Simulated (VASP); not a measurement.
# BiPd (P6_3/mmc) in VASP: a series of runs, part 2 of 3

VASP 6.6.1. The steps go on from the part before.

### 3 Electric field gradients, PBEsol (zz strain of -2 %)

The input, INCAR:

```
SYSTEM = BiPd
ALGO     = Normal         ! electronic algorithm
EDIFF    = 1E-8           ! SCF threshold, eV
ENCUT    = 520            ! plane-wave cutoff, eV
GGA      = PS             ! functional
ISIF     = 2              ! what is computed and relaxed
ISMEAR   = -1             ! smearing method
LASPH    = .True.         ! aspherical terms in the spheres
LCHARG   = .False.        ! write CHGCAR
LEFG     = .True.       
LREAL    = .False.        ! projectors in reciprocal space
LWAVE    = .False.        ! write WAVECAR
NBANDS   = 33             ! bands
NELM     = 80             ! most SCF steps
PREC     = Accurate       ! precision mode
SIGMA    = 0.03           ! smearing width, eV
```

The input, KPOINTS:

```
k-points
0
Gamma
  9 9 6
  0 0 0
```

The input, POSCAR:

```
BiPd
1.0
    4.2300011007      0.0000000000      0.0000000000
   -2.1150005504      3.6632884113      0.0000000000
    0.0000000000      0.0000000000      5.5762000000
Bi Pd
2 2
Direct
    0.3333333333      0.6666666667      0.2500000000
    0.6666666667      0.3333333333      0.7500000000
    0.0000000000      0.0000000000      0.0000000000
    0.0000000000      0.0000000000      0.5000000000
```

Potentials or basis: VASP PAW PBE potentials, release 64 (Bi_d, Pd).

Run with:

```sh
cat potpaw_PBE.64/Bi_d/POTCAR potpaw_PBE.64/Pd/POTCAR > POTCAR
mpirun -np 1 vasp_std > vasp.out
```

OUTCAR:

```text
SYSTEM = BiPd
   EDIFF = 1E-8
   ENCUT = 520
   GGA = PS
   ISIF = 2
   ISMEAR = -1
   LASPH = .True.
   LREAL = .False.
   NELM = 80
   PREC = Accurate

 ion  position               nearest neighbor table
   1  0.333  0.667  0.250-   3 2.81   4 2.81   3 2.81   4 2.81   3 2.81   4 2.81   2 3.71   2 3.71
                             2 3.71   2 3.71   2 3.71   2 3.71
   2  0.667  0.333  0.750-   3 2.81   4 2.81   3 2.81   4 2.81   3 2.81   4 2.81   1 3.71   1 3.71
                             1 3.71   1 3.71   1 3.71   1 3.71
   3  0.000  0.000  0.000-   4 2.79   4 2.79   1 2.81   2 2.81   2 2.81   1 2.81   2 2.81   1 2.81

   4  0.000  0.000  0.500-   3 2.79   3 2.79   1 2.81   2 2.81   2 2.81   1 2.81   2 2.81   1 2.81

  LATTYP: Found a hexagonal cell.
 ALAT       =     4.2300011007
 C/A-ratio  =     1.3182502480

  Lattice vectors:

 A1 = (   4.2300011007,   0.0000000000,   0.0000000000)
 A2 = (  -2.1150005504,   3.6632884113,   0.0000000000)
 A3 = (   0.0000000000,   0.0000000000,   5.5762000000)

Analysis of symmetry for initial positions (statically):
=====================================================================
 Subroutine PRICEL returns:
 Original cell was already a primitive cell.

 Routine SETGRP: Setting up the symmetry group for a
 hexagonal supercell.

 Subroutine GETGRP returns: Found 24 space group operations
 (whereof 12 operations were pure point group operations)
 out of a pool of 24 trial point group operations.

The static configuration has the point symmetry D_3d.
 The point group associated with its full space group is D_6h.

Analysis of symmetry for dynamics (positions and initial velocities):
=====================================================================
 Subroutine PRICEL returns:
 Original cell was already a primitive cell.

 Routine SETGRP: Setting up the symmetry group for a
 hexagonal supercell.

 Subroutine GETGRP returns: Found 24 space group operations
 (whereof 12 operations were pure point group operations)
 out of a pool of 24 trial point group operations.

The dynamic configuration has the point symmetry D_3d.
 The point group associated with its full space group is D_6h.

 Subroutine INISYM returns: Found 24 space group operations
 (whereof 12 operations are pure point group operations),
 and found     1 'primitive' translations

----------------------------------------------------------------------------------------

                                     Primitive cell

  volume of cell :      86.4072

  direct lattice vectors                    reciprocal lattice vectors
     4.230001101  0.000000000  0.000000000     0.236406558  0.136489390  0.000000000
    -2.115000550  3.663288411  0.000000000     0.000000000  0.272978780  0.000000000
     0.000000000  0.000000000  5.576200000     0.000000000  0.000000000  0.179333596

  length of vectors
     4.230001101  4.230001101  5.576200000     0.272978780  0.272978780  0.179333596

  position of ions in fractional coordinates (direct lattice)
     0.333333333  0.666666667  0.250000000
     0.666666667  0.333333333  0.750000000
     0.000000000  0.000000000  0.000000000
     0.000000000  0.000000000  0.500000000

  ion indices of the primitive-cell ions
   primitive index   ion index
[... 93 lines left out ...]
   IALGO  =     38    algorithm
   IMIX   =      4    mixing-type and parameters
     AMIX     =   0.40;   BMIX     =  1.00
     AMIX_MAG =   1.60;   BMIX_MAG =  1.00
  volume/ion in A,a.u.               =      21.60       145.78
  Fermi-wavevector in a.u.,A,eV,Ry     =   1.364211  2.577985 25.321414  1.861071
  Thomas-Fermi vector in A             =   2.490547
   LORBIT       =      0    0 simple, 1 ext, 2 COOP (PROOUT), +10 PAW based schemes
   GGA     = PS    functional components
   LHFCALC =     F    Hartree Fock is set to
   AEXX    =    0.0000 exact exchange contribution
   IVDW    =     0    specifies the selected vdW correction
   LEPSILON=     F    determine dielectric tensor
   LRPA    =     F    only Hartree local field effects (RPA)
 non-spin polarized calculation
  energy-cutoff  :      520.00
  volume of cell :       86.41
 maximum number of plane-waves:      2360
 NGX is ok and might be reduce to    32
   NGX = 15   NGY = 15   NGZ = 21

 number of electron      49.9999996 magnetization

 Free energy of the ion-electron system (eV)
  ---------------------------------------------------
  ext. energy  EPLUGINS =         0.00000000
  ---------------------------------------------------
  free energy    TOTEN  =       -21.79805237 eV

  energy without entropy =      -21.78935227  energy(sigma->0) =      -21.79370232

 E-fermi :   9.1633     XC(G=0): -11.6270

 val. band max:        9.1599126768   @ k =   0.4444   0.1111   0.1667
 cond. band min:       9.1798556750   @ k =   0.1111   0.0000   0.1667
 fundamental gap:      0.0199429981
 Fermi energy:         9.1632530325

 k-point     1 :       0.0000    0.0000    0.0000
  band No.  band energies     occupation
      1     -13.6544      2.00000
      2     -13.6544      2.00000
      3     -13.6091      2.00000
      4     -13.6019      2.00000
      5     -13.6019      2.00000
      6     -13.5930      2.00000
[... 853 lines left out ...]
     32      17.5591      0.00000
     33      18.4367      0.00000

 [... further k-points ...]

------------------------ aborting loop because EDIFF is reached ----------------------------------------

  FORCE on cell =-STRESS in cart. coord.  units (eV):
  Direction    XX          YY          ZZ          XY          YZ          ZX
  --------------------------------------------------------------------------------------
  -------------------------------------------------------------------------------------
  Total        1.3072592      1.3072592      1.3352336     -0.0000000     -0.0000000      0.0000000
  in kB       24.2394275     24.2394275     24.7581344     -0.0000000     -0.0000000      0.0000000
  external PRESSURE =      24.4123298 kB  Pullay stress =       0.0000000 kB

 VOLUME and BASIS-vectors are now :
 -----------------------------------------------------------------------------
  energy-cutoff  :      520.00
  volume of cell :       86.41
      direct lattice vectors                 reciprocal lattice vectors
     4.230001101  0.000000000  0.000000000     0.236406558  0.136489390  0.000000000
    -2.115000550  3.663288411  0.000000000     0.000000000  0.272978780  0.000000000
     0.000000000  0.000000000  5.576200000     0.000000000  0.000000000  0.179333596

 POSITION                                       TOTAL-FORCE (eV/Angst)
 -----------------------------------------------------------------------------------
     -0.00000      2.44219      1.39405        -0.000000     -0.000000      0.000000
      2.11500      1.22110      4.18215         0.000000      0.000000      0.000000
      0.00000      0.00000      0.00000        -0.000000      0.000000      0.000000
      0.00000      0.00000      2.78810        -0.000000      0.000000      0.000000
 -----------------------------------------------------------------------------------
    total drift:                               -0.000000      0.000000      0.000000

  FREE ENERGIE OF THE ION-ELECTRON SYSTEM (eV)
  ---------------------------------------------------
  free  energy   TOTEN  =       -21.7980523651 eV

  energy  without entropy=      -21.7893522689  energy(sigma->0) =      -21.79370232

 Electric field gradients (V/A^2)
---------------------------------------------------------------------
 ion       V_xx      V_yy      V_zz      V_xy      V_xz      V_yz
---------------------------------------------------------------------
   1     -47.184   -47.183    94.366     0.001     0.000    -0.000
   2     -47.184   -47.183    94.366     0.001    -0.000     0.000
   3      26.821    26.821   -53.642    -0.000    -0.000     0.000
   4      26.821    26.821   -53.642    -0.000     0.000    -0.000
---------------------------------------------------------------------

 Electric field gradients after diagonalization (V/A^2)
 (convention: |V_zz| > |V_xx| > |V_yy|)
----------------------------------------------------------------------
 ion       V_xx      V_yy      V_zz     asymmetry (V_yy - V_xx)/ V_zz
----------------------------------------------------------------------
   1     -47.184   -47.182    94.366       0.000
   2     -47.184   -47.182    94.366       0.000
   3      26.821    26.821   -53.642       0.000
   4      26.821    26.821   -53.642       0.000
----------------------------------------------------------------------

           NMR quadrupolar parameters

 Cq : quadrupolar parameter    Cq=e*Q*V_zz/h
 eta: asymmetry parameters     (V_yy - V_xx)/ V_zz
 Q  : nuclear electric quadrupole moment in mb (millibarn)
----------------------------------------------------------------------
 ion       Cq(MHz)       eta       Q (mb)
----------------------------------------------------------------------
   1       0.228       0.000       1.000
   2       0.228       0.000       1.000
   3      -0.130       0.000       1.000
   4      -0.130       0.000       1.000
----------------------------------------------------------------------
```

Wall time 3 min (1 thread of AMD EPYC 7R43 (Zen 3), shared host); peak memory 0.23 GiB.

Results:

| Property | Result |
| --- | --- |
| Free energy | -21.7981 eV |
| Pressure | 2.4 GPa |
| Band gap on the k mesh | zero (band 25 reaches 11.58 eV, above the bottom of band 26 at 7.55 eV) |

Electric field gradients, principal values (V/Å²):
```
atom    least   middle  greatest (by size)
1 Bi  -47.182  -47.184              94.366
2 Bi  -47.182  -47.184              94.366
3 Pd   26.821   26.821             -53.642
4 Pd   26.821   26.821             -53.642
```

Caveat: the cell differs from its parent crystal (zz strain of -2 %); without QUAD_EFG the Cq values of the log hold for a quadrupole moment of 1 mb, not for the nuclei; the PAW data sets were made with another functional, which shifts forces and pressure a little; spin-orbit coupling is left out, which moves the levels of the heavy elements.

### 4 Electric field gradients, PBEsol (zz strain of -2 %)

The input, INCAR:

```
PREC     = Accurate       # precision mode
ENCUT    = 520            # plane-wave cutoff, eV
EDIFF    = 1E-8           # SCF threshold, eV
ISMEAR   = -1             # smearing method
SIGMA    = 0.03           # smearing width, eV
LREAL    = False          # projectors in reciprocal space
LASPH    = True           # aspherical terms in the spheres
NELM     = 80             # most SCF steps
ALGO     = Normal         # electronic algorithm
ISIF     = 2              # what is computed and relaxed
LWAVE    = False          # write WAVECAR
LCHARG   = False          # write CHGCAR
GGA      = PS             # functional
LEFG     = True         
NBANDS   = 33             # bands
```

The input, KPOINTS:

```
regular mesh
0
Gamma
  9 9 6
```

POSCAR is that of step 3.

Potentials or basis: VASP PAW PBE potentials, release 64 (Bi_d, Pd).

Run with:

```sh
cat potpaw_PBE.64/Bi_d/POTCAR potpaw_PBE.64/Pd/POTCAR > POTCAR
mpirun -np 1 vasp_std > vasp.out
```

OUTCAR:

```text
PREC = Accurate
   ENCUT = 520
   EDIFF = 1E-8
   ISMEAR = -1
   LREAL = False
   LASPH = True
   NELM = 80
   ISIF = 2
   GGA = PS

 ion  position               nearest neighbor table
   1  0.333  0.667  0.250-   3 2.81   4 2.81   3 2.81   4 2.81   3 2.81   4 2.81   2 3.71   2 3.71
                             2 3.71   2 3.71   2 3.71   2 3.71
   2  0.667  0.333  0.750-   3 2.81   4 2.81   3 2.81   4 2.81   3 2.81   4 2.81   1 3.71   1 3.71
                             1 3.71   1 3.71   1 3.71   1 3.71
   3  0.000  0.000  0.000-   4 2.79   4 2.79   1 2.81   2 2.81   2 2.81   1 2.81   2 2.81   1 2.81

   4  0.000  0.000  0.500-   3 2.79   3 2.79   1 2.81   2 2.81   2 2.81   1 2.81   2 2.81   1 2.81

  LATTYP: Found a hexagonal cell.
 ALAT       =     4.2300011007
 C/A-ratio  =     1.3182502480

  Lattice vectors:

 A1 = (   4.2300011007,   0.0000000000,   0.0000000000)
 A2 = (  -2.1150005504,   3.6632884113,   0.0000000000)
 A3 = (   0.0000000000,   0.0000000000,   5.5762000000)

Analysis of symmetry for initial positions (statically):
[... 1074 lines left out ...]
      2.11500      1.22110      4.18215         0.000000      0.000000      0.000000
      0.00000      0.00000      0.00000        -0.000000      0.000000      0.000000
      0.00000      0.00000      2.78810        -0.000000      0.000000      0.000000
 -----------------------------------------------------------------------------------
    total drift:                               -0.000000      0.000000      0.000000

  FREE ENERGIE OF THE ION-ELECTRON SYSTEM (eV)
  ---------------------------------------------------
  free  energy   TOTEN  =       -21.7980523651 eV

  energy  without entropy=      -21.7893522689  energy(sigma->0) =      -21.79370232

 Electric field gradients (V/A^2)
---------------------------------------------------------------------
 ion       V_xx      V_yy      V_zz      V_xy      V_xz      V_yz
---------------------------------------------------------------------
   1     -47.184   -47.183    94.366     0.001     0.000    -0.000
   2     -47.184   -47.183    94.366     0.001    -0.000     0.000
   3      26.821    26.821   -53.642    -0.000    -0.000     0.000
   4      26.821    26.821   -53.642    -0.000     0.000    -0.000
---------------------------------------------------------------------

 Electric field gradients after diagonalization (V/A^2)
 (convention: |V_zz| > |V_xx| > |V_yy|)
----------------------------------------------------------------------
 ion       V_xx      V_yy      V_zz     asymmetry (V_yy - V_xx)/ V_zz
----------------------------------------------------------------------
   1     -47.184   -47.182    94.366       0.000
   2     -47.184   -47.182    94.366       0.000
   3      26.821    26.821   -53.642       0.000
   4      26.821    26.821   -53.642       0.000
----------------------------------------------------------------------

           NMR quadrupolar parameters

 Cq : quadrupolar parameter    Cq=e*Q*V_zz/h
 eta: asymmetry parameters     (V_yy - V_xx)/ V_zz
 Q  : nuclear electric quadrupole moment in mb (millibarn)
----------------------------------------------------------------------
 ion       Cq(MHz)       eta       Q (mb)
----------------------------------------------------------------------
   1       0.228       0.000       1.000
   2       0.228       0.000       1.000
   3      -0.130       0.000       1.000
   4      -0.130       0.000       1.000
----------------------------------------------------------------------
```

stdout:

```text
POSCAR found type information on POSCAR BiPd
 POSCAR found :  2 types and       4 ions
 scaLAPACK will be used
 -----------------------------------------------------------------------------
|                                                                             |
|                                                                             |
|     You enforced a specific xc type in the INCAR file but a different       |
|     I HOPE YOU KNOW WHAT YOU ARE DOING!                                     |
|                                                                             |
 -----------------------------------------------------------------------------

 LDA part: xc-table for (Slater+PW92), standard interpolation
 POSCAR, INCAR and KPOINTS ok, starting setup
 FFT: planning ... GRIDC
 FFT: planning ... GRID_SOFT
 FFT: planning ... GRID
 WAVECAR not read
 entering main loop
ion   1

ion   2

ion   3

ion   4
```

Wall time 2.6 min (1 thread of AMD EPYC 7R43 (Zen 3), shared host); peak memory 0.22 GiB.

Results:

| Item | Value |
| --- | --- |
| Free energy | -21.7981 eV |
| Pressure | 2.4 GPa |
| Band gap on the k mesh | zero (band 25 reaches 11.58 eV, above the bottom of band 26 at 7.55 eV) |

Electric field gradients, principal values (V/Å²):
```tsv
atom	least	middle	greatest (by size)
1 Bi	-47.182	-47.184	94.366
2 Bi	-47.182	-47.184	94.366
3 Pd	26.821	26.821	-53.642
4 Pd	26.821	26.821	-53.642
```

Caveat: the cell differs from its parent crystal (zz strain of -2 %); without QUAD_EFG the Cq values of the log hold for a quadrupole moment of 1 mb, not for the nuclei; the PAW data sets were made with another functional, which shifts forces and pressure a little; spin-orbit coupling is left out, which moves the levels of the heavy elements.

(Part 2 of 3 ends here.)
